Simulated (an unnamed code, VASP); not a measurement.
# Cross-check of Co3Mo between VASP and the unnamed code, part 2 of 2

Aim: how closely do two programs agree when they are given the same cell, functional and k mesh? The cell is taken from a series of runs on this material, whose earlier steps may have relaxed, scaled, displaced or heated it; both programs get it as it stands.

VASP 6.6.1 and the unnamed code.

So far: Set-up; the unnamed code: relaxation of cell and atoms, RPBE.

## 3. VASP: relaxation of cell and atoms, RPBE

Level of this step: RPBE, spin-polarised from a ferrimagnetic start; plane waves and PAW (Co, Mo_sv) (VASP).

The same cell, functional, mesh and smearing now go to VASP, with its own data sets.

Lines of VASP's logs that name or quote its potential files are left out.

INCAR

```
SYSTEM = Co3Mo
PREC = Accurate
ENCUT = 600
EDIFF = 1E-07
NELM = 200
ISMEAR = 0
SIGMA = 0.1
LREAL = .FALSE.
ALGO = Normal
GGA = RP
NBANDS = 56
ISPIN = 2
MAGMOM = 0.44 0.44 0.44 0.44 0.44 0.44 -0.19 -0.19
LASPH = .TRUE.
LMAXMIX = 4
LORBIT = 11
LWAVE = .FALSE.
LCHARG = .FALSE.
ISIF = 3
IBRION = 2
NSW = 80
EDIFFG = -0.005
GGA_COMPAT = .FALSE.
NELMIN = 4
KPAR = 2
```

POSCAR

```
Co3Mo
1.0
    5.1245000000      0.0000000000      0.0000000000
   -2.5622500000      4.4379470000      0.0000000000
    0.0000000000      0.0000000000      4.1125000000
Co Mo
6 2
Direct
    0.8372999948      0.6745999896      0.2500000000
    0.1626999535      0.8372999948      0.7500000000
    0.3253999587      0.1627000052      0.2500000000
    0.1627000052      0.3254000104      0.7500000000
    0.8373000465      0.1627000052      0.2500000000
    0.6746000413      0.8372999948      0.7500000000
    0.3333332958      0.6666665916      0.2500000000
    0.6666667042      0.3333334084      0.7500000000
```

KPOINTS

```
Automatic mesh
0
Gamma
9 9 8
0 0 0
```

The projector-augmented-wave data sets are Co and Mo_sv (PBE family, release 64).

On the command line:

```
$ mpirun -np 2 vasp_std
```

Numbers of over 12 decimals in the logs are rounded to 6 here.

What it wrote:

```text
[banner, memory and clock lines left out]
running    2 mpi-ranks, on    1 nodes
 distrk:  each k-point on    1 cores,    2 groups
 distr:  one band on    1 cores,    1 groups

 POSCAR found type information on POSCAR CoMo
 POSCAR found :  2 types and       8 ions
|                                                                             |
|               ----> ADVICE to this user running VASP <----                  |
|                                                                             |
|     You enforced a specific xc type in the INCAR file but a different       |
|     [... a line on the potential file left out ...]
|     I HOPE YOU KNOW WHAT YOU ARE DOING!                                     |
|                                                                             |

 LDA part: xc-table for (Slater+PW92), standard interpolation
 POSCAR, INCAR and KPOINTS ok, starting setup
 FFT: planning ... GRIDC
 FFT: planning ... GRID_SOFT
 FFT: planning ... GRID
 WAVECAR not read
 entering main loop
       N       E                     dE             d eps       ncg     rms          rms(c)
DAV:   1     0.101794099335E+04    0.10179E+04   -0.40699E+04 13592   0.211E+03
DAV:   2     0.412894668414E+02   -0.97665E+03   -0.93066E+03 13616   0.514E+02
DAV:   3    -0.644459050201E+02   -0.10574E+03   -0.92463E+02 15224   0.196E+02
DAV:   4    -0.688513218853E+02   -0.44054E+01   -0.43281E+01 14720   0.433E+01
DAV:   5    -0.689496242913E+02   -0.98302E-01   -0.98245E-01 16704   0.571E+00    0.344E+01
DAV:   6    -0.799054031937E+02   -0.10956E+02   -0.96546E+01 15264   0.106E+02    0.404E+01
DAV:   7    -0.608620374714E+02    0.19043E+02   -0.54148E+01 15616   0.674E+01    0.975E+00
DAV:   8    -0.600843373284E+02    0.77770E+00   -0.24104E+00 17760   0.129E+01    0.278E+00
DAV:   9    -0.600392253869E+02    0.45112E-01   -0.12286E-01 14072   0.219E+00    0.207E+00
DAV:  10    -0.600159055332E+02    0.23320E-01   -0.68967E-02 15736   0.208E+00    0.121E+00
DAV:  11    -0.600286650859E+02   -0.12760E-01   -0.14995E-02 17528   0.106E+00    0.879E-01
DAV:  12    -0.600470667728E+02   -0.18402E-01   -0.53721E-02 17984   0.222E+00    0.507E-01
DAV:  13    -0.600461415613E+02    0.92521E-03   -0.13184E-02 14968   0.104E+00    0.218E-01
DAV:  14    -0.600464831599E+02   -0.34160E-03   -0.11384E-03 17120   0.363E-01    0.766E-02
DAV:  15    -0.600464971354E+02   -0.13976E-04   -0.26726E-04 14800   0.108E-01    0.320E-02
DAV:  16    -0.600464940065E+02    0.31289E-05   -0.11055E-05 16344   0.233E-02    0.242E-02
DAV:  17    -0.600464988441E+02   -0.48376E-05   -0.66802E-06 16112   0.263E-02    0.895E-03
DAV:  18    -0.600464996230E+02   -0.77887E-06   -0.17294E-06 17592   0.931E-03    0.226E-03
DAV:  19    -0.600464995654E+02    0.57578E-07   -0.23642E-07  9120   0.473E-03
   1 F= -.60046500E+02 E0= -.60035115E+02  d E =-.600465E+02  mag=     1.9609
[...]
2 F= -.60045967E+02 E0= -.60034445E+02  d E =0.532873E-03  mag=     1.9647
[...]
3 F= -.60047781E+02 E0= -.60036339E+02  d E =-.128152E-02  mag=     1.9626
[...]
4 F= -.60048035E+02 E0= -.60036661E+02  d E =-.254278E-03  mag=     1.9516
[...]
5 F= -.60048036E+02 E0= -.60036665E+02  d E =-.255222E-03  mag=     1.9511
[...]
6 F= -.60048037E+02 E0= -.60036667E+02  d E =-.255426E-03  mag=     1.9509
 curvature:  -0.66 expect dE=-0.133E-04 dE for cont linesearch -0.857E-08
 trial: gam= 0.06140 g(F)=  0.953E-05 g(S)=  0.107E-04 ort =-0.271E-05 (trialstep = 0.902E+00)
 search vector abs. value=  0.220E-04
 bond charge predicted
       N       E                     dE             d eps       ncg     rms          rms(c)
DAV:   1    -0.600480783382E+02   -0.41881E-04   -0.36593E-03 13440   0.309E-01    0.576E-02
DAV:   2    -0.600481036974E+02   -0.25359E-04   -0.32964E-04 16016   0.180E-01    0.705E-02
DAV:   3    -0.600480522551E+02    0.51442E-04   -0.11514E-04 16144   0.131E-01    0.233E-02
DAV:   4    -0.600480460600E+02    0.61951E-05   -0.13122E-05 18280   0.280E-02    0.109E-02
DAV:   5    -0.600480448033E+02    0.12567E-05   -0.13017E-06 16616   0.702E-03    0.390E-03
DAV:   6    -0.600480445228E+02    0.28044E-06   -0.28669E-07 11256   0.345E-03    0.137E-03
DAV:   7    -0.600480445264E+02   -0.35197E-08   -0.58044E-08  6736   0.165E-03
   7 F= -.60048045E+02 E0= -.60036655E+02  d E =-.801397E-05  mag=     1.9516
 trial-energy change:   -0.000008  1 .order   -0.000009   -0.000018   -0.000000
 step:   0.9495(harm=  0.9277)  dis= 0.00035  next Energy=   -60.048045 (dE=-0.803E-05)
 reached required accuracy - stopping structural energy minimisation
```

Parts of OUTCAR (step 3):

```text
ion  position               nearest neighbor table
   1  0.837  0.675  0.250-   3 2.50   5 2.50   6 2.51   6 2.51   2 2.51   2 2.51   8 2.55   8 2.55
                             7 2.56   7 2.56   5 2.62   3 2.62
   2  0.163  0.837  0.750-   6 2.50   4 2.50   1 2.51   1 2.51   3 2.51   3 2.51   7 2.55   7 2.55
                             8 2.56   8 2.56   4 2.62   6 2.62
   3  0.325  0.163  0.250-   5 2.50   1 2.50   4 2.51   4 2.51   2 2.51   2 2.51   8 2.55   8 2.55
                             7 2.56   7 2.56   1 2.62   5 2.62
   4  0.163  0.325  0.750-   6 2.50   2 2.50   3 2.51   3 2.51   5 2.51   5 2.51   7 2.55   7 2.55
                             8 2.56   8 2.56   2 2.62   6 2.62
   5  0.837  0.163  0.250-   3 2.50   1 2.50   4 2.51   4 2.51   6 2.51   6 2.51   8 2.55   8 2.55
                             7 2.56   7 2.56   1 2.62   3 2.62
   6  0.675  0.837  0.750-   2 2.50   4 2.50   1 2.51   1 2.51   5 2.51   5 2.51   7 2.55   7 2.55
                             8 2.56   8 2.56   4 2.62   2 2.62
   7  0.333  0.667  0.250-   4 2.55   4 2.55   6 2.55   2 2.55   2 2.55   6 2.55   3 2.56   5 2.56
                             1 2.56   1 2.56   5 2.56   3 2.56
   8  0.667  0.333  0.750-   1 2.55   1 2.55   5 2.55   3 2.55   3 2.55   5 2.55   6 2.56   2 2.56
                             4 2.56   4 2.56   2 2.56   6 2.56

  LATTYP: Found a hexagonal cell.
 ALAT       =     5.1245000000
 C/A-ratio  =     0.8025173188

 Subroutine GETGRP returns: Found 24 space group operations
 (whereof 12 operations were pure point group operations)

The static configuration has the point symmetry D_3d.
 The point group associated with its full space group is D_6h.

 Found     60 irreducible k-points:

   k-points           NKPTS =     60   k-points in BZ     NKDIM =     60   number of bands    NBANDS=     56

   dimension x,y,z NGX =    42 NGY =   42 NGZ =   36
   dimension x,y,z NGXF=    84 NGYF=   84 NGZF=   72

   ENCUT  =  600.0 eV  44.10 Ry    6.64 a.u.  10.23 10.23  8.21*2*pi/ulx,y,z

   NELECT =      82.0000    total number of electrons

 k-points in reciprocal lattice and weights: Automatic mesh
   0.00000000  0.00000000  0.00000000       0.002
   0.11111111  0.00000000  0.00000000       0.009
   0.22222222  0.00000000  0.00000000       0.009
   0.33333333  0.00000000  0.00000000       0.009
   0.44444444  0.00000000  0.00000000       0.009
   0.11111111  0.11111111  0.00000000       0.009
   0.22222222  0.11111111  0.00000000       0.019
   0.33333333  0.11111111  0.00000000       0.019
   0.44444444  0.11111111  0.00000000       0.009
[...]
0.33333333  0.22222222  0.50000000       0.019
   0.33333333  0.33333333  0.50000000       0.003

 average (electrostatic) potential at core
       1 -77.2483       2 -77.2483       3 -77.2483       4 -77.2483       5 -77.2483
       6 -77.2483       7 -70.7315       8 -70.7315

 E-fermi :  11.4305

 spin component 1
 k-point     1 :       0.0000    0.0000    0.0000
  band No.  band energies     occupation
    ...
     37      10.2792      1.00000
     38      10.3172      1.00000
     39      11.2002      0.99944
     40      11.3142      0.94997
     41      11.3485      0.87687
     42      12.0090      0.00000
     43      12.3863      0.00000
     44      12.3863      0.00000
     45      12.4211      0.00000
     46      12.4211      0.00000
    ...

 k-point     2 :       0.1111    0.0000    0.0000
  band No.  band energies     occupation
    ...
     38      10.2515      1.00000
     39      11.1765      0.99984
     40      11.2839      0.98092
     41      11.2846      0.98044
     42      11.3013      0.96618
     43      12.2771      0.00000
     44      12.3049      0.00000
     45      12.4571      0.00000
     46      12.4752      0.00000
     47      12.5429      0.00000
    ...

 k-point     3 :       0.2222    0.0000    0.0000
  band No.  band energies     occupation
    ...
     38      10.1723      1.00000
     39      10.6145      1.00000
     40      11.0426      1.00000
     41      11.1760      0.99984
     42      11.2711      0.98789
     43      12.0479      0.00000
     44      12.1345      0.00000
     45      12.4719      0.00000
     46      12.4899      0.00000
     47      12.5960      0.00000
    ...

 k-point     4 :       0.3333    0.0000    0.0000
  band No.  band energies     occupation
    ...
     38      10.2563      1.00000
     39      10.3240      1.00000
     40      10.7777      1.00000
     41      11.1105      1.00000
     42      11.2407      0.99637
     43      11.7767      0.00000
     44      11.9219      0.00000
     45      12.1614      0.00000
     46      12.3124      0.00000
     47      12.5088      0.00000
    ...

 k-point     5 :       0.4444    0.0000    0.0000
  band No.  band energies     occupation
    ...
     38      10.2813      1.00000
     39      10.4336      1.00000
     40      10.5683      1.00000
     41      11.0281      1.00000
     42      11.2225      0.99836
     43      11.4888      0.20466
     44      11.7577      0.00000
     45      11.8437      0.00000
     46      11.9942      0.00000
     47      12.5224      0.00000
    ...

 k-point     6 :       0.1111    0.1111    0.0000
  band No.  band energies     occupation
    ...
     38      10.1539      1.00000
     39      10.7646      1.00000
     40      11.1346      0.99999
     41      11.1583      0.99994
     42      11.2798      0.98348
     43      12.0837      0.00000
     44      12.2854      0.00000
     45      12.3847      0.00000
     46      12.4824      0.00000
     47      12.6764      0.00000
    ...

  Total       -0.0141870     -0.0141870      0.0002886      0.0000000     -0.0000000      0.0000000
  in kB       -0.2421922     -0.2421922      0.0049260      0.0000000     -0.0000000      0.0000000
  external PRESSURE =      -0.1598195 kB  Pullay stress =       0.0000000 kB

  energy-cutoff  :      600.00
  volume of cell :       93.85
      direct lattice vectors                 reciprocal lattice vectors
     5.134671001  0.000000000 -0.000000000     0.194754445  0.112441536  0.000000000
    -2.567335501  4.446755344 -0.000000000    -0.000000000  0.224883071  0.000000000
     0.000000000 -0.000000000  4.110405625    -0.000000000  0.000000000  0.243284992

 POSITION                                       TOTAL-FORCE (eV/Angst)
 -----------------------------------------------------------------------------------
      2.56734      3.00257      1.02760        -0.000000      0.000307     -0.000000
     -1.31663      3.72466      3.08280        -0.000266      0.000154      0.000000
      1.25070      0.72209      1.02760        -0.000266     -0.000154     -0.000000
      0.00000      1.44419      3.08280         0.000000     -0.000307      0.000000
      3.88397      0.72209      1.02760         0.000266     -0.000154      0.000000
      1.31663      3.72466      3.08280         0.000266      0.000154     -0.000000
      0.00000      2.96450      1.02760         0.000000      0.000000      0.000000
      2.56734      1.48225      3.08280         0.000000      0.000000      0.000000
 -----------------------------------------------------------------------------------
    total drift:                               -0.000002     -0.000178      0.000010

  FREE ENERGIE OF THE ION-ELECTRON SYSTEM (eV)
  ---------------------------------------------------
  free  energy   TOTEN  =       -60.0480445264 eV

  energy  without entropy=      -60.0252644762  energy(sigma->0) =      -60.03665450

 reached required accuracy - stopping structural energy minimisation

 total charge
# of ion       s       p       d       tot
------------------------------------------
    1        0.504   0.545   7.325   8.375
    2        0.504   0.545   7.325   8.375
    3        0.504   0.545   7.325   8.375
    4        0.504   0.545   7.325   8.375
    5        0.504   0.545   7.325   8.375
    6        0.504   0.545   7.325   8.375
    7        2.382   6.206   3.848  12.436
    8        2.382   6.206   3.848  12.436
--------------------------------------------------
tot          7.789  15.685  51.646  75.120

 magnetization (x)
# of ion       s       p       d       tot
------------------------------------------
    1       -0.003  -0.017   0.440   0.420
    2       -0.003  -0.017   0.440   0.420
    3       -0.003  -0.017   0.440   0.420
    4       -0.003  -0.017   0.440   0.420
    5       -0.003  -0.017   0.440   0.420
    6       -0.003  -0.017   0.440   0.420
    7       -0.008  -0.013  -0.211  -0.232
    8       -0.008  -0.013  -0.211  -0.232
--------------------------------------------------
tot         -0.035  -0.125   2.218   2.058

[... 6 further parts left out ...]
```

The magnetic state follows from one typed start and may not be the lowest. The run keeps the 24 symmetry operations of its start, so it cannot find a distortion of lower symmetry.

## 4. Side by side

Known differences besides the potentials themselves: VASP starts from the moments at which the unnamed code ended; the data sets hold 130 valence electrons in the unnamed code (on its default PAW (the set named soft_2) files) and 82 in VASP; the cutoff is 420 eV in the unnamed code and 600 eV in VASP; the unnamed code makes its cores anew for this functional, VASP keeps those of its PBE data sets; the unnamed code adds a Pulay correction to the stress that steers its cell, VASP none; site moments are counted in spheres of each program's own size. Total energies have different zeros and are not compared.

Compared:

```tsv
quantity	unnamed code	VASP	difference
volume (Å³)	94.02	93.85	+0.18 %
edge a after relaxation, in the typed setting (Å)	5.137	5.135	+0.05 %
edge c after relaxation, in the typed setting (Å)	4.114	4.110	+0.09 %
total moment (μB)	1.98	1.95	+0.03
moment on Co1 (μB)	0.44	0.42	+0.02
moment on Co2 (μB)	0.44	0.42	+0.02
moment on Co3 (μB)	0.44	0.42	+0.02
moment on Co4 (μB)	0.44	0.42	+0.02
moment on Co5 (μB)	0.44	0.42	+0.02
moment on Co6 (μB)	0.44	0.42	+0.02
moment on Mo7 (μB)	-0.19	-0.23	+0.04
moment on Mo8 (μB)	-0.19	-0.23	+0.04
```

## 5. Summary of results

```
difference in volume (relaxation of cell and atoms, RPBE) : 0.18 %
```

What this shows: The difference in volume is 0.18 % (relaxation of cell and atoms, RPBE), within the 1.2 % picked in this series as the mark of a large difference, as far as the stopping tolerances let one tell. The data sets hold unlike numbers of valence electrons (130 in the unnamed code and 82 in VASP), so part of the differences may come from the potentials. 1 further pair of this series is not shown here. Such differences can come from data sets, numerical settings and the points named under the comparisons, not from the functional's error against experiment.

[Lines on the potential files, build, host, timing and source positions are cut from VASP's logs without a mark.]

[Logs are printed without paths, hosts, clocks, repeated set-up lines and the standing remarks that a program may print on its own settings, such as how far it seeks lower states.]

[Hosts, paths, dates, database ids (printed as entryN), source tags and the programs' standing remarks are cut or masked in the printed files.]

[VASP runs that did not converge can be left out without a line of their own.]
